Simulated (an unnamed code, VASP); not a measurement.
**Cross-check of Te2Mo between VASP and the unnamed code**

Wanted: the spread between two codes on one cell, functional and k mesh. The two relaxations start from unlike cells of this crystal (the structure described is the unnamed code's start), so only their ends are compared.

Method: plane waves, with VASP 6.6.1 beside it; BLYP, in the unnamed code.

## 1. Set-up

The structure is hexagonal, space group P6_3/mmc (No. 194). The conventional cell has a = 3.518 Å, b = 3.518 Å, c = 13.974 Å, α = 90.00°, β = 90.00°, γ = 120.00°. Nearest to Te lie 3 Mo at 2.72 Å. Nearest to Mo lie 6 Te at 2.72 Å. Farther neighbours and most contacts between anions are not listed.

## 2. VASP: relaxation of cell and atoms, BLYP

The relaxed volume is the usual yardstick between codes: in a stiff, nearly cubic crystal its relative difference is about their pressure difference at one cell divided by the bulk modulus.

Lines of VASP's logs that name or quote its potential files are left out.

Contents of INCAR:

```
SYSTEM = Te2Mo
PREC = Accurate
ENCUT = 500
EDIFF = 1E-07
NELM = 120
ISMEAR = 0
SIGMA = 0.02
LREAL = .FALSE.
ALGO = Normal
GGA = B5
ALDAX = 1
AGGAX = 1
AGGAC = 1
ALDAC = 0
NBANDS = 32
LASPH = .TRUE.
LORBIT = 11
LWAVE = .FALSE.
LCHARG = .FALSE.
ISIF = 3
IBRION = 2
NSW = 80
EDIFFG = -0.005
GGA_COMPAT = .FALSE.
NELMIN = 4
EFERMI = MIDGAP
KPAR = 2
```

Contents of POSCAR:

```
Te2Mo
1.0
    3.6771441259      0.0000000000      0.0000000000
   -1.8385720630      3.1845007036      0.0000000000
    0.0000000000      0.0000000000     17.5982821310
Te Mo
4 2
Direct
    0.3333333333      0.6666666667      0.6474117813
    0.6666666667      0.3333333333      0.1474117813
    0.3333333333      0.6666666667      0.8525882187
    0.6666666667      0.3333333333      0.3525882187
    0.3333333333      0.6666666667      0.2500000000
    0.6666666667      0.3333333333      0.7500000000
```

Contents of KPOINTS:

```
Automatic mesh
0
Gamma
9 9 2
0 0 0
```

Potentials, in the order of the species: Te and Mo_sv (PBE family, release 64).

On the command line:

```console
> mpirun -np 2 vasp_std
```

Numbers of over 12 decimals in the logs are rounded to 6 here.

What it wrote:

```text
[banner, memory and clock lines left out]
running    2 mpi-ranks, on    1 nodes
 distrk:  each k-point on    1 cores,    2 groups
 distr:  one band on    1 cores,    1 groups

 POSCAR found type information on POSCAR TeMo
 POSCAR found :  2 types and       6 ions
|                                                                             |
|               ----> ADVICE to this user running VASP <----                  |
|                                                                             |
|     You enforced a specific xc type in the INCAR file but a different       |
|     [... a line on the potential file left out ...]
|     I HOPE YOU KNOW WHAT YOU ARE DOING!                                     |
|                                                                             |

 LDA part: xc-table for (Slater(with rela. corr.)+VWN5), standard interpolation
 POSCAR, INCAR and KPOINTS ok, starting setup
 FFT: planning ... GRIDC
 FFT: planning ... GRID_SOFT
 FFT: planning ... GRID
 WAVECAR not read
 entering main loop
       N       E                     dE             d eps       ncg     rms          rms(c)
DAV:   1     0.373830581280E+03    0.37383E+03   -0.26168E+04  1888   0.136E+03
DAV:   2    -0.904150109200E+01   -0.38287E+03   -0.37366E+03  1960   0.305E+02
DAV:   3    -0.313374759716E+02   -0.22296E+02   -0.21989E+02  1928   0.629E+01
DAV:   4    -0.320957006808E+02   -0.75822E+00   -0.75414E+00  2056   0.113E+01
DAV:   5    -0.321209263923E+02   -0.25226E-01   -0.25209E-01  2064   0.202E+00    0.172E+01
DAV:   6    -0.316697915052E+02    0.45113E+00   -0.13727E+01  1672   0.174E+01    0.962E+00
DAV:   7    -0.311062761228E+02    0.56352E+00   -0.11027E+01  1728   0.142E+01    0.610E+00
DAV:   8    -0.307537991813E+02    0.35248E+00   -0.10981E+00  1904   0.508E+00    0.229E+00
DAV:   9    -0.307313460524E+02    0.22453E-01   -0.34350E-01  1960   0.262E+00    0.768E-01
DAV:  10    -0.307261626308E+02    0.51834E-02   -0.35543E-02  2064   0.969E-01    0.276E-01
DAV:  11    -0.307261088371E+02    0.53794E-04   -0.24263E-03  1864   0.249E-01    0.512E-02
DAV:  12    -0.307261078209E+02    0.10163E-05   -0.24738E-04  2104   0.780E-02    0.327E-02
DAV:  13    -0.307261148006E+02   -0.69798E-05   -0.96206E-05  1832   0.402E-02    0.136E-02
DAV:  14    -0.307261163099E+02   -0.15093E-05   -0.98457E-06  2024   0.121E-02    0.413E-03
DAV:  15    -0.307261169182E+02   -0.60823E-06   -0.80273E-07  1664   0.471E-03    0.137E-03
DAV:  16    -0.307261170697E+02   -0.15154E-06   -0.13486E-07  1368   0.177E-03    0.820E-04
DAV:  17    -0.307261171274E+02   -0.57670E-07   -0.26714E-08  1056   0.910E-04
   1 F= -.30726117E+02 E0= -.30726117E+02  d E =-.307261E+02
[... from here on, the cycles between the ionic steps are left out ...]
   2 F= -.30726168E+02 E0= -.30726168E+02  d E =-.513471E-04
   3 F= -.30726270E+02 E0= -.30726270E+02  d E =-.152702E-03
  19 F= -.30738201E+02 E0= -.30738201E+02  d E =-.261687E-02
  20 F= -.30738451E+02 E0= -.30738451E+02  d E =-.250621E-03
  21 F= -.30739107E+02 E0= -.30739107E+02  d E =-.906471E-03
  22 F= -.30739989E+02 E0= -.30739989E+02  d E =-.178809E-02
  23 F= -.30740068E+02 E0= -.30740068E+02  d E =-.186749E-02
  24 F= -.30740302E+02 E0= -.30740302E+02  d E =-.210124E-02
  25 F= -.30740305E+02 E0= -.30740305E+02  d E =-.210439E-02
 curvature:  -9.87 expect dE=-0.257E-03 dE for cont linesearch -0.215E-06
 ZBRENT: accuracy reached
 trial: gam= 0.02322 g(F)=  0.270E-05 g(S)=  0.234E-04 ort = 0.314E-04 (trialstep = 0.346E+00)
 search vector abs. value=  0.520E-04
 bond charge predicted
       N       E                     dE             d eps       ncg     rms          rms(c)
DAV:   1    -0.307403222642E+02   -0.17086E-04   -0.52422E-04  1536   0.147E-01    0.323E-02
DAV:   2    -0.307403161011E+02    0.61631E-05   -0.74906E-05  1800   0.489E-02    0.113E-02
DAV:   3    -0.307403129966E+02    0.31045E-05   -0.37025E-05  1720   0.241E-02    0.132E-02
DAV:   4    -0.307403114650E+02    0.15316E-05   -0.42379E-06  1768   0.103E-02    0.416E-03
DAV:   5    -0.307403109668E+02    0.49814E-06   -0.20985E-06  1840   0.751E-03    0.206E-03
DAV:   6    -0.307403107520E+02    0.21484E-06   -0.83958E-08   840   0.168E-03    0.808E-04
DAV:   7    -0.307403106073E+02    0.14476E-06   -0.35055E-08   800   0.930E-04    0.333E-04
DAV:   8    -0.307403105753E+02    0.31982E-07   -0.10585E-08   792   0.469E-04
  26 F= -.30740311E+02 E0= -.30740311E+02  d E =-.537473E-05
 trial-energy change:   -0.000005  1 .order   -0.000006   -0.000009   -0.000003
 step:   0.5548(harm=  0.5548)  dis= 0.00037  next Energy=   -30.740313 (dE=-0.744E-05)
 reached required accuracy - stopping structural energy minimisation
```

Parts of OUTCAR (step 2):

```text
ion  position               nearest neighbor table
   1  0.333  0.667  0.647-   6 2.79   6 2.79   6 2.79   3 3.61
   2  0.667  0.333  0.147-   5 2.79   5 2.79   5 2.79   4 3.61
   3  0.333  0.667  0.853-   6 2.79   6 2.79   6 2.79   1 3.61
   4  0.667  0.333  0.353-   5 2.79   5 2.79   5 2.79   2 3.61
   5  0.333  0.667  0.250-   2 2.79   4 2.79   2 2.79   4 2.79   2 2.79   4 2.79
   6  0.667  0.333  0.750-   1 2.79   3 2.79   1 2.79   3 2.79   1 2.79   3 2.79

  LATTYP: Found a hexagonal cell.
 ALAT       =     3.6771441259
 C/A-ratio  =     4.7858559601

 Subroutine GETGRP returns: Found 24 space group operations
 (whereof 12 operations were pure point group operations)

The static configuration has the point symmetry D_3d.
 The point group associated with its full space group is D_6h.

 Found     24 irreducible k-points:

   k-points           NKPTS =     24   k-points in BZ     NKDIM =     24   number of bands    NBANDS=     32

   dimension x,y,z NGX =    28 NGY =   28 NGZ =  128
   dimension x,y,z NGXF=    56 NGYF=   56 NGZF=  256

   ENCUT  =  500.0 eV  36.75 Ry    6.06 a.u.   6.70  6.70 32.09*2*pi/ulx,y,z

   NELECT =      52.0000    total number of electrons

 k-points in reciprocal lattice and weights: Automatic mesh
   0.00000000  0.00000000  0.00000000       0.006
   0.11111111  0.00000000  0.00000000       0.037
   0.22222222  0.00000000  0.00000000       0.037
   0.33333333  0.00000000  0.00000000       0.037
   0.44444444  0.00000000  0.00000000       0.037
   0.11111111  0.11111111  0.00000000       0.037
   0.22222222  0.11111111  0.00000000       0.074
   0.33333333  0.11111111  0.00000000       0.074
   0.44444444  0.11111111  0.00000000       0.037
[...]
0.33333333  0.22222222  0.50000000       0.074
   0.33333333  0.33333333  0.50000000       0.012

 average (electrostatic) potential at core
       1 -90.5277       2 -90.5277       3 -90.5277       4 -90.5277       5 -77.9276
       6 -77.9276

 E-fermi :   4.2044

 k-point     1 :       0.0000    0.0000    0.0000
  band No.  band energies     occupation
    ...
     22       2.8418      2.00000
     23       2.8419      2.00000
     24       2.8419      2.00000
     25       3.5475      2.00000
     26       3.6236      2.00000
     27       6.4499      0.00000
     28       6.4499      0.00000
     29       6.4504      0.00000
     30       6.4504      0.00000
     31       6.6779      0.00000
    ...

 k-point     2 :       0.1111    0.0000    0.0000
  band No.  band energies     occupation
    ...
     22       2.6511      2.00000
     23       3.0270      2.00000
     24       3.0965      2.00000
     25       3.5081      2.00000
     26       3.5640      2.00000
     27       5.9643      0.00000
     28       5.9870      0.00000
     29       5.9887      0.00000
     30       6.0538      0.00000
     31       6.3974      0.00000
    ...

 k-point     3 :       0.2222    0.0000    0.0000
  band No.  band energies     occupation
    ...
     22       2.5506      2.00000
     23       2.8846      2.00000
     24       2.9493      2.00000
     25       3.2832      2.00000
     26       3.3005      2.00000
     27       5.2866      0.00000
     28       5.3695      0.00000
     29       5.7003      0.00000
     30       5.7907      0.00000
     31       5.8161      0.00000
    ...

  Total        0.0170118      0.0170118     -0.0142725     -0.0000000      0.0000000      0.0000000
  in kB        0.1176935      0.1176936     -0.0987423     -0.0000000      0.0000000      0.0000000
  external PRESSURE =       0.0455483 kB  Pullay stress =       0.0000000 kB

  energy-cutoff  :      500.00
  volume of cell :      231.58
      direct lattice vectors                 reciprocal lattice vectors
     3.678178039 -0.000000000  0.000000000     0.271873735  0.156966350  0.000000000
    -1.839089019  3.185396099 -0.000000000     0.000000000  0.313932701  0.000000000
    -0.000000000 -0.000000000 19.765704519    -0.000000000 -0.000000000  0.050592682

 POSITION                                       TOTAL-FORCE (eV/Angst)
 -----------------------------------------------------------------------------------
     -0.00000      2.12360     13.01860        -0.000000      0.000000     -0.000294
      1.83909      1.06180      3.13575        -0.000000      0.000000     -0.000294
     -0.00000      2.12360     16.62995         0.000000      0.000000      0.000294
      1.83909      1.06180      6.74710         0.000000      0.000000      0.000294
     -0.00000      2.12360      4.94143         0.000000     -0.000000      0.000000
      1.83909      1.06180     14.82428        -0.000000      0.000000      0.000000
 -----------------------------------------------------------------------------------
    total drift:                               -0.000000      0.000000     -0.000000

  FREE ENERGIE OF THE ION-ELECTRON SYSTEM (eV)
  ---------------------------------------------------
  free  energy   TOTEN  =       -30.7403105753 eV

  energy  without entropy=      -30.7403105753  energy(sigma->0) =      -30.74031058

 reached required accuracy - stopping structural energy minimisation

 total charge
# of ion       s       p       d       tot
------------------------------------------
    1        1.398   1.975   0.048   3.421
    2        1.398   1.975   0.048   3.421
    3        1.398   1.975   0.048   3.421
    4        1.398   1.975   0.048   3.421
    5        2.240   6.118   3.929  12.287
    6        2.240   6.118   3.929  12.287
--------------------------------------------------
tot         10.072  20.138   8.049  38.259

[... 3 further parts left out ...]
```

This run has no spin polarisation, so a moment on Mo, if there is one, isn't seen. After so large a change of volume the plane waves of the start cell no longer fit, so the final stress carries a basis-set error.

(Continued in part 2 of 2.)

[Lines on the potential files, build, host, timing and source positions are cut from VASP's logs without a mark.]

[Logs are printed without paths, hosts, clocks, repeated set-up lines and the standing remarks that a program may print on its own settings, such as how far it seeks lower states.]

[Hosts, paths, dates, database ids (printed as entryN), source tags and the programs' standing remarks are cut or masked in the printed files.]

[VASP runs that did not converge can be left out without a line of their own.]
